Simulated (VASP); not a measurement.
# Li (Fmmm) in VASP: further runs

Runs on Li. Level: PBEsol. Tasks: single point.

All numbers are computed with VASP 6.6.1; they aren't measurements. Logs are shortened: lines on timing, memory, paths and dates and some standing lists are left out, and cuts for length are marked.

### Step 1. The cell of the first run

Symmetry: Fmmm, No. 69, orthorhombic system. Conventional cell: a = 3.500 Å, b = 4.826 Å, c = 5.073 Å, α = 90.00°, β = 90.00°, γ = 90.00°. Li (site symmetry mmm) has 8 Li at 2.98 to 3.08 Å as nearest neighbours.

### Step 2. Single point, PBEsol (strain -0.0500 x Voigt [0, 0, 0, 1, 0, 0], atoms carried along)

Input file INCAR:

```
SYSTEM = Li
PREC = Accurate ; ENCUT = 520
EDIFF = 1E-6 ; ISMEAR = 0
SIGMA = 0.15 ; LREAL = .FALSE.
LASPH = .TRUE. ; NELM = 80
ALGO = Fast ; ISIF = 2
LWAVE = .FALSE. ; LCHARG = .FALSE.
GGA = PS ; NBANDS = 8
```

Input file KPOINTS:

```
Automatic mesh
0
G
  20 20 20
  0 0 0
```

Input file POSCAR:

```
Li
1.0
   -1.7500000000      1.7062500000      1.7062500000
    1.7500000000     -1.7937500000      1.7937500000
    1.7500000000      1.7937500000     -1.7937500000
Li
1
Direct
    0.0000000000      0.0000000000      0.0000000000
```

Potentials or basis: VASP PAW PBE potentials, release 64 (Li_sv).

The run is started by

```
cat potpaw_PBE.64/Li_sv/POTCAR > POTCAR
mpirun -np 1 vasp_std > vasp.out
```

OUTCAR:

```text
SYSTEM = Li
   PREC = Accurate
   ENCUT = 520
   EDIFF = 1E-6
   ISMEAR = 0
   LREAL = .FALSE.
   LASPH = .TRUE.
   NELM = 80
   ISIF = 2
   GGA = PS

 ion  position               nearest neighbor table
   1  0.000  0.000  0.000-

  LATTYP: Found a face centered orthorhombic cell.
 ALAT       =     3.5000000000
 B/A-ratio  =     1.3788582233
 C/A-ratio  =     1.4495689014

  Lattice vectors:

 A1 = (   0.0000000000,  -0.0875000000,   3.5000000000)
 A2 = (   1.7500000000,  -1.7937500000,   1.7937500000)
 A3 = (   1.7500000000,   1.7062500000,   1.7062500000)

Analysis of symmetry for initial positions (statically):
=====================================================================
 Subroutine PRICEL returns:
 Original cell was already a primitive cell.

 Routine SETGRP: Setting up the symmetry group for a
 face centered orthorhombic supercell.

 Subroutine GETGRP returns: Found  8 space group operations
 (whereof  8 operations were pure point group operations)
 out of a pool of  8 trial point group operations.

The static configuration has the point symmetry D_2h.

Analysis of symmetry for dynamics (positions and initial velocities):
=====================================================================
 Subroutine PRICEL returns:
 Original cell was already a primitive cell.

 Routine SETGRP: Setting up the symmetry group for a
 face centered orthorhombic supercell.

 Subroutine GETGRP returns: Found  8 space group operations
 (whereof  8 operations were pure point group operations)
 out of a pool of  8 trial point group operations.

The dynamic configuration has the point symmetry D_2h.

 Subroutine INISYM returns: Found  8 space group operations
 (whereof  8 operations are pure point group operations),
 and found     1 'primitive' translations

----------------------------------------------------------------------------------------

                                     Primitive cell

  volume of cell :      21.4241

  direct lattice vectors                    reciprocal lattice vectors
    -1.750000000  1.706250000  1.706250000     0.000000000  0.293040293  0.293040293
     1.750000000 -1.793750000  1.793750000     0.285714286  0.007147324  0.285892969
     1.750000000  1.793750000 -1.793750000     0.285714286  0.285892969  0.007147324

  length of vectors
     2.980784817  3.081814096  3.081814096     0.414421557  0.404250574  0.404250574

  position of ions in fractional coordinates (direct lattice)
     0.000000000  0.000000000  0.000000000

  ion indices of the primitive-cell ions
   primitive index   ion index
                 1           1

----------------------------------------------------------------------------------------

 KPOINTS: Automatic mesh

Automatic generation of k-mesh.
 Grid dimensions read from file:
 generate k-points for:   20   20   20

 Generating k-lattice:

  Cartesian coordinates                     Fractional coordinates (reciprocal lattice)
     0.000000000  0.014652015  0.014652015     0.050000000  0.000000000  0.000000000
     0.014285714  0.000357366  0.014294648     0.000000000  0.050000000  0.000000000
     0.014285714  0.014294648  0.000357366     0.000000000 -0.000000000  0.050000000

  Length of vectors
     0.020721078  0.020212529  0.020212529

  Shift w.r.t. Gamma in fractional coordinates (k-lattice)
     0.000000000  0.000000000  0.000000000

 Subroutine IBZKPT returns following result:
 ===========================================

 Found   1166 irreducible k-points:

 Following reciprocal coordinates:
            Coordinates               Weight
  0.000000  0.000000  0.000000      1.000000
  0.050000  0.000000  0.000000      2.000000
  0.100000  0.000000  0.000000      2.000000
  0.150000  0.000000  0.000000      2.000000
  0.200000  0.000000  0.000000      2.000000
  0.250000  0.000000  0.000000      2.000000
[... 16 lines left out ...]
  0.050000  0.100000  0.000000      8.000000
  0.100000  0.100000  0.000000      8.000000
 [... further k-points ...]
   k-points           NKPTS =   1166   k-points in BZ     NKDIM =   1166   number of bands    NBANDS=      8
   number of dos      NEDOS =    301   number of ions     NIONS =      1
   total plane-waves  NPLWV =  13824
   dimension x,y,z NGX =    24 NGY =   24 NGZ =   24
   dimension x,y,z NGXF=    48 NGYF=   48 NGZF=   48
   ions per type =               1
   NGX,Y,Z   is equivalent  to a cutoff of  13.39, 12.95, 12.95 a.u.
   NGXF,Y,Z  is equivalent  to a cutoff of  26.77, 25.89, 25.89 a.u.
 SYSTEM =  Li
   PREC   = accura    normal or accurate (medium, high low for compatibility)
   ISTART =      0    job   : 0-new  1-cont  2-samecut
   ICHARG =      2    charge: 1-file 2-atom 10-const
   ISPIN  =      1    spin polarized calculation?
   LNONCOLLINEAR =      F non collinear calculations
   LSORBIT =      F    spin-orbit coupling
   LASPH  =      T    aspherical Exc in radial PAW
   ENCUT  =  520.0 eV  38.22 Ry    6.18 a.u.   5.54  5.73  5.73*2*pi/ulx,y,z
   NELM   =     80;   NELMIN=  2; NELMDL= -5     # of ELM steps
   EDIFF  = 0.1E-05   stopping-criterion for ELM
   LREAL  =      F    real-space projection
   EDIFFG = 0.1E-04   stopping-criterion for IOM
   NSW    =      0    number of steps for IOM
   IBRION =     -1    ionic relax: 0-MD 1-quasi-New 2-CG
   NFREE  =      0    steps in history (QN), initial steepest desc. (CG)
   ISIF   =      2    stress and relaxation
   ISYM   =      2    0-nonsym 1-usesym 2-fastsym
   POTIM  = 0.5000    time-step for ionic-motion
   TEBEG  =    0.0;   TEEND  =   0.0 temperature during run
   PSTRESS=    0.0 pullay stress
   NELECT =       3.0000    total number of electrons
   NUPDOWN=      -1.0000    fix difference up-down
   EMIN   =  10.00;   EMAX   =-10.00  energy-range for DOS
   EFERMI =   0.00;   METHOD = LEGACY
   ISMEAR =     0;   SIGMA  =   0.15  broadening in eV -4-tet -1-fermi 0-gaus
   EFERMI_NEDOS =   21; number of points for ismear=-14 and -15
   IALGO  =     68    algorithm
   IMIX   =      4    mixing-type and parameters
     AMIX     =   0.40;   BMIX     =  1.00
     AMIX_MAG =   1.60;   BMIX_MAG =  1.00
  volume/ion in A,a.u.               =      21.42       144.58
  Fermi-wavevector in a.u.,A,eV,Ry     =   0.850122  1.606497  9.833022  0.722707
  Thomas-Fermi vector in A             =   1.966049
   LORBIT       =      0    0 simple, 1 ext, 2 COOP (PROOUT), +10 PAW based schemes
   GGA     = PS    functional components
   LHFCALC =     F    Hartree Fock is set to
   AEXX    =    0.0000 exact exchange contribution
   IVDW    =     0    specifies the selected vdW correction
   LEPSILON=     F    determine dielectric tensor
   LRPA    =     F    only Hartree local field effects (RPA)
 non-spin polarized calculation
 RMM-DIIS sequential band-by-band and
 Gauss-broadening in eV      SIGMA  =   0.15
  energy-cutoff  :      520.00
  volume of cell :       21.42
 maximum number of plane-waves:       591
 NGX is ok and might be reduce to    24
   NGX = 11   NGY = 11   NGZ = 11

 number of electron       2.9999996 magnetization

 Free energy of the ion-electron system (eV)
  ---------------------------------------------------
  ext. energy  EPLUGINS =         0.00000000
  ---------------------------------------------------
  free energy    TOTEN  =        -1.96435566 eV

  energy without entropy =       -1.95883607  energy(sigma->0) =       -1.96159587

 E-fermi :   0.4880     XC(G=0):  -6.8844

 val. band max:        0.4861036005   @ k =  -0.3500   0.3500   0.2500
 cond. band min:       0.4931493156   @ k =   0.3500  -0.3500   0.2500
 fundamental gap:      0.0070457151
 Fermi energy:         0.4879970044

 k-point     1 :       0.0000    0.0000    0.0000
  band No.  band energies     occupation
      1     -45.5456      2.00000
      2      -3.0049      2.00000
      3      14.0804      0.00000
      4      14.5557      0.00000
      5      14.9040      0.00000
      6      18.5532      0.00000
      7      19.0392      0.00000
      8      19.2917      0.00000

 k-point     2 :       0.0500    0.0000    0.0000
  band No.  band energies     occupation
      1     -45.5452      2.00000
      2      -2.9564      2.00000
      3      14.0314      0.00000
      4      14.2805      0.00000
      5      14.6702      0.00000
      6      18.5216      0.00000
      7      18.6888      0.00000
      8      18.9997      0.00000

 k-point     3 :       0.1000    0.0000    0.0000
  band No.  band energies     occupation
      1     -45.5438      2.00000
      2      -2.8102      2.00000
      3      13.6514      0.00000
      4      13.8752      0.00000
      5      13.9100      0.00000
      6      17.4840      0.00000
      7      17.5113      0.00000
      8      18.5623      0.00000

 k-point     4 :       0.1500    0.0000    0.0000
  band No.  band energies     occupation
      1     -45.5416      2.00000
      2      -2.5662      2.00000
      3      12.6194      0.00000
      4      12.9262      0.00000
      5      13.6033      0.00000
      6      16.5365      0.00000
      7      16.7152      0.00000
      8      18.2818      0.00000

 k-point     5 :       0.2000    0.0000    0.0000
  band No.  band energies     occupation
      1     -45.5389      2.00000
      2      -2.2246      2.00000
      3      11.0578      0.00000
      4      12.2280      0.00000
      5      13.2409      0.00000
      6      15.7076      0.00000
      7      16.3585      0.00000
      8      18.3092      0.00000
[... 177 lines left out ...]
 k-point    22 :      -0.0000    0.1000    0.0000
  band No.  band energies     occupation
      1     -45.5440      2.00000
      2      -2.8197      2.00000
      3      13.2683      0.00000
      4      13.5231      0.00000
      5      14.3873      0.00000
      6      17.0404      0.00000
      7      17.8423      0.00000
      8      19.1845      0.00000

 k-point    23 :       0.0500    0.1000    0.0000
  band No.  band energies     occupation
      1     -45.5427      2.00000
      2      -2.6734      2.00000
      3      12.5876      0.00000
      4      13.1928      0.00000
      5      14.0233      0.00000
      6      16.5936      0.00000
      7      17.3401      0.00000
      8      18.7752      0.00000

 k-point    24 :       0.1000    0.1000    0.0000
  band No.  band energies     occupation
      1     -45.5407      2.00000
      2      -2.4295      2.00000
      3      11.8420      0.00000
      4      12.5118      0.00000
      5      13.1447      0.00000
      6      16.3064      0.00000
      7      16.8939      0.00000
      8      18.8524      0.00000

 [... further k-points ...]
[... 5 lines left out ...]
  --------------------------------------------------------------------------------------
  -------------------------------------------------------------------------------------
  Total       -0.0957296     -0.1019791     -0.1019791      0.0000000      0.0761802      0.0000000
  in kB       -7.1590298     -7.6263951     -7.6263951      0.0000000      5.6970500      0.0000000
  external PRESSURE =      -7.4706066 kB  Pullay stress =       0.0000000 kB

 VOLUME and BASIS-vectors are now :
 -----------------------------------------------------------------------------
  energy-cutoff  :      520.00
  volume of cell :       21.42
      direct lattice vectors                 reciprocal lattice vectors
    -1.750000000  1.706250000  1.706250000     0.000000000  0.293040293  0.293040293
     1.750000000 -1.793750000  1.793750000     0.285714286  0.007147324  0.285892969
     1.750000000  1.793750000 -1.793750000     0.285714286  0.285892969  0.007147324

 POSITION                                       TOTAL-FORCE (eV/Angst)
 -----------------------------------------------------------------------------------
      0.00000      0.00000      0.00000         0.000000     -0.000000      0.000000
 -----------------------------------------------------------------------------------
    total drift:                                0.000000      0.000000     -0.000000

  FREE ENERGIE OF THE ION-ELECTRON SYSTEM (eV)
  ---------------------------------------------------
  free  energy   TOTEN  =        -1.9643556641 eV

  energy  without entropy=       -1.9588360739  energy(sigma->0) =       -1.96159587
```

It took 52 s on 1 thread of Intel Xeon 6975P-C (Granite Rapids), shared host; peak memory 0.26 GiB.

What came out:

```
Free energy            : -1.9644 eV
Band gap on the k mesh : none (metal or under the smearing width)
```

Levels at points of the mesh, in eV from the Fermi level:
| k point | band 1 | band 2 | band 3 | band 4 |
| --- | --- | --- | --- | --- |
| (0.00, 0.00, 0.00) | -46.03 | -3.49 | 13.59 | 14.07 |
| (0.50, 0.00, 0.00) | -46.01 | 0.47 | 3.38 | 9.65 |
| (0.00, 0.50, 0.00) | -46.02 | 0.25 | 3.08 | 9.83 |
| (0.00, 0.50, 0.50) | -46.02 | 0.04 | 2.78 | 10.31 |
| (0.50, 0.50, 0.50) | -46.01 | 5.19 | 5.31 | 5.48 |

Caveat: the cutoff is under 1.25 times the usual one of these potentials, so pressure, stress and relaxed cells hold a basis-set (Pulay) error; the PAW data sets were made with another functional, which shifts forces and pressure a little.

### Step 3. Single point, PBEsol (strain +0.0875 x Voigt [0, 0, 0, 1, 0, 0], atoms carried along)

Input file INCAR:

```
ALGO     = Fast           # electronic algorithm
EDIFF    = 1E-6           # SCF threshold, eV
ENCUT    = 520            # plane-wave cutoff, eV
GGA      = PS             # functional
ISIF     = 2              # what is computed and relaxed
ISMEAR   = 0              # smearing method
LASPH    = True           # aspherical terms in the spheres
LCHARG   = False          # write CHGCAR
LREAL    = False          # projectors in reciprocal space
LWAVE    = False          # write WAVECAR
NBANDS   = 8              # bands
NELM     = 60             # most SCF steps
PREC     = Accurate       # precision mode
SIGMA    = 0.15           # smearing width, eV
```

Input file KPOINTS:

```
k-points
0
Gamma
  20 20 20
```

Input file POSCAR:

```
Li
1.0
   -1.7500000000      1.8265625000      1.8265625000
    1.7500000000     -1.6734375000      1.6734375000
    1.7500000000      1.6734375000     -1.6734375000
Li
1
Direct
    0.0000000000      0.0000000000      0.0000000000
```

Potentials or basis: VASP PAW PBE potentials, release 64 (Li_sv).

The run is started by

```
cat potpaw_PBE.64/Li_sv/POTCAR > POTCAR
mpirun -np 1 vasp_std > vasp.out
```

Run time: 51 s. Hardware: 1 thread of Intel Xeon 6975P-C (Granite Rapids), shared host; peak memory 0.25 GiB.

The run converged. Its results:

| Property | Result |
| --- | --- |
| Free energy | -1.9606 eV |
| Band gap on the k mesh | none (metal or under the smearing width) |

Levels at points of the mesh, in eV from the Fermi level:
```tsv
k point	band 1	band 2	band 3	band 4	band 5
(0.00, 0.00, 0.00)	-46.04	-3.49	13.19	14.10	14.63
(0.50, 0.00, 0.00)	-46.03	-0.10	2.57	10.57	11.79
(0.00, 0.50, 0.00)	-46.02	0.25	3.09	9.59	11.91
(0.00, 0.50, 0.50)	-46.02	0.65	3.62	9.41	11.07
(0.50, 0.50, 0.50)	-46.01	5.11	5.30	5.63	7.52
```

Caveat: the cutoff is under 1.25 times the usual one of these potentials, so pressure, stress and relaxed cells hold a basis-set (Pulay) error; the PAW data sets were made with another functional, which shifts forces and pressure a little.

### Step 4. Single point, PBEsol (strain +0.0625 x Voigt [0, 0, 0, 1, 0, 0], atoms carried along)

Input file INCAR:

```
SYSTEM = Li
PREC = Accurate
ENCUT = 520
EDIFF = 1E-6
ISMEAR = 0
SIGMA = 0.15
LREAL = .False.
LASPH = .True.
NELM = 80
ALGO = Fast
ISIF = 2
LWAVE = .False.
LCHARG = .False.
GGA = PS
NBANDS = 8
```

Input file KPOINTS:

```
Automatic mesh
0
Gamma
  20 20 20
  0 0 0
```

Input file POSCAR:

```
Li
1.0
   -1.7500000000      1.8046875000      1.8046875000
    1.7500000000     -1.6953125000      1.6953125000
    1.7500000000      1.6953125000     -1.6953125000
Li
1
Direct
    0.0000000000      0.0000000000      0.0000000000
```

The run is started by

```
cat potpaw_PBE.64/Li_sv/POTCAR > POTCAR
mpirun -np 1 vasp_std > vasp.out
```

It took 50 s on 1 thread of Intel Xeon 6975P-C (Granite Rapids), shared host; peak memory 0.26 GiB.

It converged, with:

```
Free energy            : -1.9633 eV
Band gap on the k mesh : none (metal or under the smearing width)
```

Levels at points of the mesh, in eV from the Fermi level:
```
           k point  band 1  band 2  band 3  band 4  band 5  band 6
(0.00, 0.00, 0.00)  -46.03   -3.49   13.46   14.08   14.49   17.85
(0.50, 0.00, 0.00)  -46.02   -0.01    2.71   10.40   11.67   13.45
(0.00, 0.50, 0.00)  -46.02    0.25    3.08    9.75   11.68   13.04
(0.00, 0.50, 0.50)  -46.01    0.53    3.46    9.56   11.16   12.86
(0.50, 0.50, 0.50)  -46.01    5.16    5.31    5.53    7.51    7.55
```

Caveat: the cutoff is under 1.25 times the usual one of these potentials, so pressure, stress and relaxed cells hold a basis-set (Pulay) error; the PAW data sets were made with another functional, which shifts forces and pressure a little.

### Step 5. Overview

| cell | gap on the mesh (eV) |
| --- | --- |
| strain -0.0500 x Voigt [0, 0, 0, 1, 0, 0], atoms carried along | none |
| strain +0.0875 x Voigt [0, 0, 0, 1, 0, 0], atoms carried along | none |
| strain +0.0625 x Voigt [0, 0, 0, 1, 0, 0], atoms carried along | none |

Alike in all rows: task single point; level PBEsol; potentials or basis VASP PAW PBE potentials, release 64 (Li_sv); no spin polarisation; k mesh 20 × 20 × 20; cutoff (eV) 520; smearing gaussian 0.15 eV.

Caveats: the cutoff is under 1.25 times the usual one of these potentials, so pressure, stress and relaxed cells hold a basis-set (Pulay) error; the PAW data sets were made with another functional, which shifts forces and pressure a little.

Absolute energies hang on the potentials; compare differences alone.
